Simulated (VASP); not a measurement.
# Ta2O5 (P2/m) in VASP: a series of runs

Runs on Ta2O5. Level: PBEsol. Tasks: single point.

Program: VASP 6.6.1. These are calculated values, not measurements. Logs are shortened: lines on timing, memory, paths and dates and some standing lists are left out, and cuts for length are marked.

## 1. The cell of the first run

The structure is monoclinic, space group P2/m (No. 10). Conventional cell: a = 3.724 Å, b = 3.744 Å, c = 6.575 Å, α = 90.00°, β = 106.37°, γ = 90.00°. Ta (site symmetry m) has 6 O at 1.84 to 2.13 Å within 2.4 Å. O (site symmetry m) has 2 Ta at 1.87 Å within 2.5 Å. O (site symmetry m) has 3 Ta at 1.93 to 2.13 Å and 10 O at 2.48 to 2.99 Å within 3.0 Å. Within 2.4 Å of O (site symmetry 2/m) lie 2 Ta at 1.84 Å.

## 2. Single point, PBEsol (strain -0.030 along x and y, -0.030 along z)

The input, INCAR:

```
ALGO = Normal
EDIFF = 1E-6
ENCUT = 600
GGA = PS
GGA_COMPAT = F
ISIF = 2
ISMEAR = 0
LASPH = T
LCHARG = T
LELF = T
LREAL = F
LVHAR = T
LWAVE = F
NBANDS = 35
NELM = 120
PREC = Accurate
SIGMA = 0.05
```

The input, KPOINTS:

```
k-points
0
Gamma
  8 8 4
```

The input, POSCAR:

```
Ta2O5
1.0
    3.7241988448      0.0000000000     -0.0265674229
    0.0000000000      3.7440298654      0.0000000000
   -1.8085972212      0.0000000000      6.3218010097
Ta O
2 5
Direct
    0.6463656860      0.0000000000      0.7921547345
    0.3536343140      0.0000000000      0.2078452655
    0.6505452140      0.5000000000      0.7990690524
    0.3494547860      0.5000000000      0.2009309476
    0.1855020193      0.0000000000      0.8702948231
    0.8144979807      0.0000000000      0.1297051769
    0.5000000000      0.0000000000      0.5000000000
```

Potentials or basis: VASP PAW PBE potentials, release 64 (Ta_pv, O).

The run is started by

```
cat potpaw_PBE.64/Ta_pv/POTCAR potpaw_PBE.64/O/POTCAR > POTCAR
mpirun -np 1 vasp_std > vasp.out
```

OUTCAR:

```text
EDIFF = 1E-6
   ENCUT = 600
   GGA = PS
   ISIF = 2
   ISMEAR = 0
   LASPH = T
   LREAL = F
   NELM = 120
   PREC = Accurate

 ion  position               nearest neighbor table
   1  0.646  0.000  0.792-   7 1.84   3 1.87   3 1.87   5 1.93   5 1.93   6 2.13   2 3.22   2 3.22

   2  0.354  0.000  0.208-   7 1.84   4 1.87   4 1.87   6 1.93   6 1.93   5 2.13   1 3.22   1 3.22

   3  0.651  0.500  0.799-   1 1.87   1 1.87
   4  0.349  0.500  0.201-   2 1.87   2 1.87
   5  0.186  0.000  0.870-   1 1.93   1 1.93   2 2.13
   6  0.814  0.000  0.130-   2 1.93   2 1.93   1 2.13
   7  0.500  0.000  0.500-   1 1.84   2 1.84

  LATTYP: Found a simple monoclinic cell.
 ALAT       =     3.7242936060
 B/A-ratio  =     1.0052993296
 C/A-ratio  =     1.7655491273
 COS(beta)  =    -0.2819055101

  Lattice vectors:

 A1 = (   3.7241988448,   0.0000000000,  -0.0265674229)
 A2 = (   0.0000000000,   3.7440298654,   0.0000000000)
 A3 = (  -1.8085972212,   0.0000000000,   6.3218010097)

Analysis of symmetry for initial positions (statically):
=====================================================================
 Subroutine PRICEL returns:
 Original cell was already a primitive cell.

 Routine SETGRP: Setting up the symmetry group for a
 simple monoclinic supercell.

 Subroutine GETGRP returns: Found  4 space group operations
 (whereof  4 operations were pure point group operations)
 out of a pool of  4 trial point group operations.

The static configuration has the point symmetry C_2h.

Analysis of symmetry for dynamics (positions and initial velocities):
=====================================================================
 Subroutine PRICEL returns:
 Original cell was already a primitive cell.

 Routine SETGRP: Setting up the symmetry group for a
 simple monoclinic supercell.

 Subroutine GETGRP returns: Found  4 space group operations
 (whereof  4 operations were pure point group operations)
 out of a pool of  4 trial point group operations.

The dynamic configuration has the point symmetry C_2h.

 Subroutine INISYM returns: Found  4 space group operations
 (whereof  4 operations are pure point group operations),
 and found     1 'primitive' translations

----------------------------------------------------------------------------------------

                                     Primitive cell

  volume of cell :      87.9682

  direct lattice vectors                    reciprocal lattice vectors
     3.724198845  0.000000000 -0.026567423     0.269063253  0.000000000  0.076976015
     0.000000000  3.744029865  0.000000000     0.000000000  0.267091887  0.000000000
    -1.808597221  0.000000000  6.321801010     0.001130741  0.000000000  0.158506263

  length of vectors
     3.724293606  3.744029865  6.575423326     0.279857715  0.267091887  0.158510296

  position of ions in fractional coordinates (direct lattice)
     0.646365686  0.000000000  0.792154735
     0.353634314  0.000000000  0.207845265
     0.650545214  0.500000000  0.799069052
     0.349454786  0.500000000  0.200930948
     0.185502019  0.000000000  0.870294823
     0.814497981  0.000000000  0.129705177
     0.500000000  0.000000000  0.500000000

  ion indices of the primitive-cell ions
   primitive index   ion index
                 1           1
                 2           2
                 3           3
                 4           4
                 5           5
                 6           6
                 7           7

----------------------------------------------------------------------------------------

 KPOINTS: k-points

Automatic generation of k-mesh.
 Grid dimensions read from file:
 generate k-points for:    8    8    4

 Generating k-lattice:

  Cartesian coordinates                     Fractional coordinates (reciprocal lattice)
     0.033632907  0.000000000  0.009622002     0.125000000  0.000000000  0.000000000
     0.000000000  0.033386486  0.000000000     0.000000000  0.125000000  0.000000000
     0.000282685  0.000000000  0.039626566     0.000000000  0.000000000  0.250000000

  Length of vectors
     0.034982214  0.033386486  0.039627574

  Shift w.r.t. Gamma in fractional coordinates (k-lattice)
     0.000000000  0.000000000  0.000000000

 Subroutine IBZKPT returns following result:
 ===========================================

 Found     90 irreducible k-points:

 Following reciprocal coordinates:
            Coordinates               Weight
  0.000000  0.000000  0.000000      1.000000
  0.125000  0.000000  0.000000      2.000000
  0.250000  0.000000  0.000000      2.000000
  0.375000  0.000000  0.000000      2.000000
  0.500000  0.000000  0.000000      1.000000
  0.000000  0.125000  0.000000      2.000000
[... 16 lines left out ...]
  0.250000  0.500000  0.000000      2.000000
  0.375000  0.500000  0.000000      2.000000
 [... further k-points ...]
   k-points           NKPTS =     90   k-points in BZ     NKDIM =     90   number of bands    NBANDS=     35
[... 34 lines left out ...]
   IALGO  =     38    algorithm
   IMIX   =      4    mixing-type and parameters
     AMIX     =   0.40;   BMIX     =  1.00
     AMIX_MAG =   1.60;   BMIX_MAG =  1.00
  volume/ion in A,a.u.               =      12.57        84.81
  Fermi-wavevector in a.u.,A,eV,Ry     =   1.373939  2.596368 25.683822  1.887708
  Thomas-Fermi vector in A             =   2.499410
   LORBIT       =      0    0 simple, 1 ext, 2 COOP (PROOUT), +10 PAW based schemes
   GGA     = PS    functional components
   LHFCALC =     F    Hartree Fock is set to
   AEXX    =    0.0000 exact exchange contribution
   IVDW    =     0    specifies the selected vdW correction
   LEPSILON=     F    determine dielectric tensor
   LRPA    =     F    only Hartree local field effects (RPA)
 non-spin polarized calculation
 Gauss-broadening in eV      SIGMA  =   0.05
  energy-cutoff  :      600.00
  volume of cell :       87.97
 maximum number of plane-waves:      2970
 NGX is ok and might be reduce to    30
   NGX = 15   NGY = 15   NGZ = 27

 number of electron      51.9999995 magnetization

 Free energy of the ion-electron system (eV)
  ---------------------------------------------------
  ext. energy  EPLUGINS =         0.00000000
  ---------------------------------------------------
  free energy    TOTEN  =       -70.44163773 eV

  energy without entropy =      -70.44163773  energy(sigma->0) =      -70.44163773

 E-fermi :   1.8773     XC(G=0): -10.6027

 val. band max:        1.5857934053   @ k =   0.5000   0.5000   0.5000
 cond. band min:       3.8972563193   @ k =  -0.0000   0.0000   0.5000
 fundamental gap:      2.3114629140
 Fermi energy:         1.8773043990

 k-point     1 :       0.0000    0.0000    0.0000
  band No.  band energies     occupation
      1     -32.7453      2.00000
      2     -32.4686      2.00000
      3     -32.3747      2.00000
      4     -32.3613      2.00000
      5     -32.2832      2.00000
      6     -32.2501      2.00000
[... 27 lines left out ...]
     34       9.9964      0.00000
     35      10.1818      0.00000

 k-point     2 :       0.1250    0.0000    0.0000
  band No.  band energies     occupation
      1     -32.7411      2.00000
      2     -32.5053      2.00000
      3     -32.3962      2.00000
      4     -32.3599      2.00000
      5     -32.2809      2.00000
      6     -32.2502      2.00000
[... 27 lines left out ...]
     34       9.9835      0.00000
     35      10.4274      0.00000

 k-point     3 :       0.2500    0.0000    0.0000
  band No.  band energies     occupation
      1     -32.7341      2.00000
      2     -32.5838      2.00000
      3     -32.4416      2.00000
      4     -32.3687      2.00000
      5     -32.2748      2.00000
      6     -32.2511      2.00000
[... 27 lines left out ...]
     34       9.7921      0.00000
     35      10.7479      0.00000
[... 723 lines left out ...]
 k-point    23 :       0.2500    0.5000    0.0000
  band No.  band energies     occupation
      1     -32.7246      2.00000
      2     -32.5750      2.00000
      3     -32.4650      2.00000
      4     -32.4375      2.00000
      5     -32.4335      2.00000
      6     -32.3611      2.00000
[... 27 lines left out ...]
     34      10.4761      0.00000
     35      10.6549      0.00000

 k-point    24 :       0.3750    0.5000    0.0000
  band No.  band energies     occupation
      1     -32.7238      2.00000
      2     -32.6490      2.00000
      3     -32.4634      2.00000
      4     -32.4561      2.00000
      5     -32.4404      2.00000
      6     -32.3804      2.00000
[... 27 lines left out ...]
     34      10.8169      0.00000
     35      10.9751      0.00000

 [... further k-points ...]

------------------------ aborting loop because EDIFF is reached ----------------------------------------

  FORCE on cell =-STRESS in cart. coord.  units (eV):
  Direction    XX          YY          ZZ          XY          YZ          ZX
  --------------------------------------------------------------------------------------
  -------------------------------------------------------------------------------------
  Total       12.8768469     17.7472017     14.2894027      0.0000000      0.0000000      0.0105631
  in kB      234.5278256    323.2322825    260.2549024      0.0000000      0.0000000      0.1923874
  external PRESSURE =     272.6716702 kB  Pullay stress =       0.0000000 kB

 VOLUME and BASIS-vectors are now :
 -----------------------------------------------------------------------------
  energy-cutoff  :      600.00
  volume of cell :       87.97
      direct lattice vectors                 reciprocal lattice vectors
     3.724198845  0.000000000 -0.026567423     0.269063253  0.000000000  0.076976015
     0.000000000  3.744029865  0.000000000     0.000000000  0.267091887  0.000000000
    -1.808597221  0.000000000  6.321801010     0.001130741  0.000000000  0.158506263

 POSITION                                       TOTAL-FORCE (eV/Angst)
 -----------------------------------------------------------------------------------
      0.97451      0.00000      4.99067         0.005955     -0.000000      0.258380
      0.94110      0.00000      1.30456        -0.005955     -0.000000     -0.258380
      0.97757      1.87201      5.03427         0.009383      0.000000      0.125324
      0.93804      1.87201      1.26096        -0.009383     -0.000000     -0.125324
     -0.88317      0.00000      5.49690        -0.010655     -0.000000     -0.105865
      2.79877      0.00000      0.79833         0.010655     -0.000000      0.105865
      0.95780      0.00000      3.14762         0.000000     -0.000000     -0.000000
 -----------------------------------------------------------------------------------
    total drift:                                0.000000      0.000000     -0.000000

  FREE ENERGIE OF THE ION-ELECTRON SYSTEM (eV)
  ---------------------------------------------------
  free  energy   TOTEN  =       -70.4416377280 eV

  energy  without entropy=      -70.4416377280  energy(sigma->0) =      -70.44163773
```

Wall time 6.1 min (1 thread of Oxide Virtual Turin-like, shared host); peak memory 0.36 GiB.

Results:

| Property | Result |
| --- | --- |
| Free energy | -70.4416 eV |
| Pressure | 27.3 GPa |
| Largest force | 0.258 eV/Å |
| Band gap on the k mesh | 2.31 eV (least direct gap 2.75 eV) |

Forces on the atoms (eV/Å):
```
Ta   0.006  0.000  0.258
Ta  -0.006  0.000 -0.258
O    0.009  0.000  0.125
O   -0.009  0.000 -0.125
O   -0.011  0.000 -0.106
O    0.011  0.000  0.106
O    0.000  0.000  0.000
```

Stress tensor (GPa, compression positive):
```
23.45  0.00  0.02
 0.00 32.32  0.00
 0.02  0.00 26.03
```

Levels at points of the mesh, in eV from the valence-band top:
| k point | band 22 | band 23 | band 24 | band 25 | band 26 | band 27 | band 28 | band 29 | band 30 | band 31 |
| --- | --- | --- | --- | --- | --- | --- | --- | --- | --- | --- |
| (0.00, 0.00, 0.00) | -1.24 | -0.93 | -0.69 | -0.67 | -0.39 | 2.36 | 2.86 | 3.08 | 4.84 | 4.84 |
| (0.50, 0.00, 0.00) | -1.72 | -1.08 | -0.87 | -0.85 | -0.85 | 2.74 | 3.51 | 4.43 | 5.18 | 5.54 |
| (0.00, 0.50, 0.00) | -2.75 | -2.48 | -1.89 | -1.74 | -0.34 | 4.87 | 6.14 | 6.40 | 6.48 | 6.66 |
| (0.50, 0.50, 0.00) | -2.84 | -2.04 | -0.72 | -0.13 | 0.00 | 3.61 | 5.69 | 6.27 | 6.95 | 7.15 |
| (0.00, 0.00, 0.50) | -1.25 | -1.02 | -0.90 | -0.69 | -0.52 | 2.31 | 2.92 | 2.99 | 4.67 | 5.16 |
| (0.50, 0.00, 0.50) | -1.72 | -1.08 | -0.87 | -0.86 | -0.84 | 2.74 | 3.50 | 4.41 | 5.18 | 5.55 |
| (0.00, 0.50, 0.50) | -2.39 | -2.35 | -2.07 | -1.52 | -0.33 | 4.67 | 6.11 | 6.13 | 6.44 | 6.51 |
| (0.50, 0.50, 0.50) | -2.83 | -2.04 | -0.73 | -0.13 | 0.00 | 3.60 | 5.69 | 6.27 | 6.95 | 7.15 |

Caveat: the cell differs from its parent crystal (strain -0.030 along x and y, -0.030 along z); the stress differs along the axes, from 23 to 32 GPa; the PAW data sets were made with another functional, which shifts forces and pressure a little; spin-orbit coupling is left out, which moves the levels of the heavy elements. A k mesh can miss the band edges.

## 3. Single point, PBEsol (strain -0.030 along x and y, -0.015 along z)

The input, INCAR:

```
PREC = Accurate ; ENCUT = 600
EDIFF = 1E-6 ; ISMEAR = 0
SIGMA = 0.05 ; LREAL = False
LASPH = True ; NELM = 120
ALGO = Normal ; ISIF = 2
LWAVE = False ; LCHARG = False
GGA = PS ; NBANDS = 35
GGA_COMPAT = False
```

The input, KPOINTS:

```
regular mesh
0
Gamma
  8 8 4
```

POSCAR: that of step 2 with these lines changed.

```diff
@@ -2,5 +2,5 @@
 1.0
-    3.7241988448      0.0000000000     -0.0265674229
+    3.7241988448      0.0000000000     -0.0269782594
     0.0000000000      3.7440298654      0.0000000000
-   -1.8085972212      0.0000000000      6.3218010097
+   -1.8085972212      0.0000000000      6.4195608192
 Ta O
```

Potentials or basis: VASP PAW PBE potentials, release 64 (Ta_pv, O).

The run is started by

```
cat potpaw_PBE.64/Ta_pv/POTCAR potpaw_PBE.64/O/POTCAR > POTCAR
mpirun -np 1 vasp_std > vasp.out
```

It took 5.9 min on 1 thread of Oxide Virtual Turin-like, shared host; peak memory 0.37 GiB.

Results (log left out):

* Free energy: -70.6186 eV
* Pressure: 22.4 GPa
* Largest force: 0.444 eV/Å
* Band gap on the k mesh: 2.32 eV (least direct gap 2.77 eV)

Forces on the atoms (eV/Å):
```
Ta  -0.005  0.000 -0.444
Ta   0.005  0.000  0.444
O    0.008  0.000  0.156
O   -0.008  0.000 -0.156
O   -0.007  0.000  0.206
O    0.007  0.000 -0.206
O    0.000  0.000  0.000
```

Stress tensor (GPa, compression positive):
```
21.07  0.00 -0.04
 0.00 31.07  0.00
-0.04  0.00 15.11
```

Levels at points of the mesh, in eV from the valence-band top:
```
           k point  band 24  band 25  band 26  band 27  band 28  band 29
(0.00, 0.00, 0.00)    -0.71    -0.69    -0.41     2.36     2.83     3.03
(0.50, 0.00, 0.00)    -0.91    -0.89    -0.88     2.71     3.45     4.33
(0.00, 0.50, 0.00)    -1.91    -1.69    -0.32     4.88     6.13     6.37
(0.50, 0.50, 0.00)    -0.69    -0.13     0.00     3.55     5.53     6.25
(0.00, 0.00, 0.50)    -0.93    -0.70    -0.54     2.32     2.88     2.95
(0.50, 0.00, 0.50)    -0.91    -0.90    -0.87     2.71     3.45     4.32
(0.00, 0.50, 0.50)    -2.03    -1.54    -0.34     4.69     6.10     6.11
(0.50, 0.50, 0.50)    -0.69    -0.13     0.00     3.55     5.54     6.25
```

Caveat: the cell differs from its parent crystal (strain -0.030 along x and y, -0.015 along z); the stress differs along the axes, from 15 to 31 GPa; the PAW data sets were made with another functional, which shifts forces and pressure a little; spin-orbit coupling is left out, which moves the levels of the heavy elements. A k mesh can miss the band edges.

## 4. Single point, PBEsol (strain -0.030 along x and y, +0.000 along z)

The input, INCAR:

```
PREC = Accurate
ENCUT = 600
EDIFF = 1E-6
ISMEAR = 0
SIGMA = 0.05
LREAL = False
LASPH = True
NELM = 120
ALGO = Normal
ISIF = 2
LWAVE = False
LCHARG = True
GGA = PS
LELF = True
LVHAR = True
NBANDS = 35
GGA_COMPAT = False
```

The input, KPOINTS:

```
Automatic mesh
0
Gamma
  8 8 4
```

POSCAR: that of step 3 with these lines changed.

```diff
@@ -2,5 +2,5 @@
 1.0
-    3.7241988448      0.0000000000     -0.0269782594
+    3.7241988448      0.0000000000     -0.0273890958
     0.0000000000      3.7440298654      0.0000000000
-   -1.8085972212      0.0000000000      6.4195608192
+   -1.8085972212      0.0000000000      6.5173206286
 Ta O
```

The run is started by

```
cat potpaw_PBE.64/Ta_pv/POTCAR potpaw_PBE.64/O/POTCAR > POTCAR
mpirun -np 1 vasp_std > vasp.out
```

Run time: 5.6 min. Hardware: 1 thread of Oxide Virtual Turin-like, shared host; peak memory 0.36 GiB.

The run converged. Its results:

| Property | Result |
| --- | --- |
| Free energy | -70.7094 eV |
| Pressure | 18.1 GPa |
| Largest force | 1.059 eV/Å |
| Band gap on the k mesh | 2.33 eV (least direct gap 2.79 eV) |

Forces in eV/Å, atoms in the order of the input:
```
Ta  -0.013  0.000 -1.059
Ta   0.013  0.000  1.059
O    0.007  0.000  0.182
O   -0.007  0.000 -0.182
O   -0.004  0.000  0.455
O    0.004  0.000 -0.455
O    0.000  0.000  0.000
```

Stress tensor (GPa, compression positive):
```
18.81  0.00 -0.08
 0.00 29.91  0.00
-0.08  0.00  5.70
```

Levels at points of the mesh, in eV from the valence-band top:
```tsv
k point	band 23	band 24	band 25	band 26	band 27	band 28	band 29	band 30
(0.00, 0.00, 0.00)	-1.02	-0.72	-0.69	-0.42	2.37	2.80	2.98	4.56
(0.50, 0.00, 0.00)	-1.15	-0.94	-0.93	-0.91	2.67	3.40	4.23	5.11
(0.00, 0.50, 0.00)	-2.47	-1.93	-1.61	-0.30	4.90	6.12	6.34	6.40
(0.50, 0.50, 0.00)	-1.92	-0.65	-0.13	0.00	3.50	5.39	6.22	6.81
(0.00, 0.00, 0.50)	-0.98	-0.97	-0.71	-0.56	2.33	2.84	2.92	4.71
(0.50, 0.00, 0.50)	-1.15	-0.94	-0.93	-0.90	2.68	3.39	4.22	5.11
(0.00, 0.50, 0.50)	-1.99	-1.97	-1.55	-0.33	4.72	6.09	6.10	6.34
(0.50, 0.50, 0.50)	-1.92	-0.65	-0.13	0.00	3.49	5.39	6.22	6.81
```

Caveat: the cell differs from its parent crystal (strain -0.030 along x and y, +0.000 along z); the stress differs along the axes, from 6 to 30 GPa; the PAW data sets were made with another functional, which shifts forces and pressure a little; spin-orbit coupling is left out, which moves the levels of the heavy elements. A k mesh can miss the band edges.

## 5. Summary

| cell | gap on the mesh (eV) | pressure (GPa) | largest force (eV/Å) |
| --- | --- | --- | --- |
| a = 3.724, b = 3.744, c = 6.575 Å, angles 90.0, 106.4, 90.0°, 7 atoms | 2.31 | 27.3 | 0.26 |
| a = 3.724, b = 3.744, c = 6.669 Å, angles 90.0, 106.1, 90.0°, 7 atoms | 2.32 | 22.4 | 0.44 |
| a = 3.724, b = 3.744, c = 6.764 Å, angles 90.0, 105.9, 90.0°, 7 atoms | 2.33 | 18.1 | 1.06 |

Alike in all rows: task single point; level PBEsol; potentials or basis VASP PAW PBE potentials, release 64 (Ta_pv, O); no spin polarisation; k mesh 8 × 8 × 4; cutoff (eV) 600; smearing gaussian 0.05 eV.

Caveats: the PAW data sets were made with another functional, which shifts forces and pressure a little; spin-orbit coupling is left out, which moves the levels of the heavy elements; the stress differs along the axes, from 23 to 32 GPa (at least some runs); the stress differs along the axes, from 15 to 31 GPa (at least some runs); the stress differs along the axes, from 6 to 30 GPa (at least some runs).

Absolute energies hang on the potentials; compare differences alone.
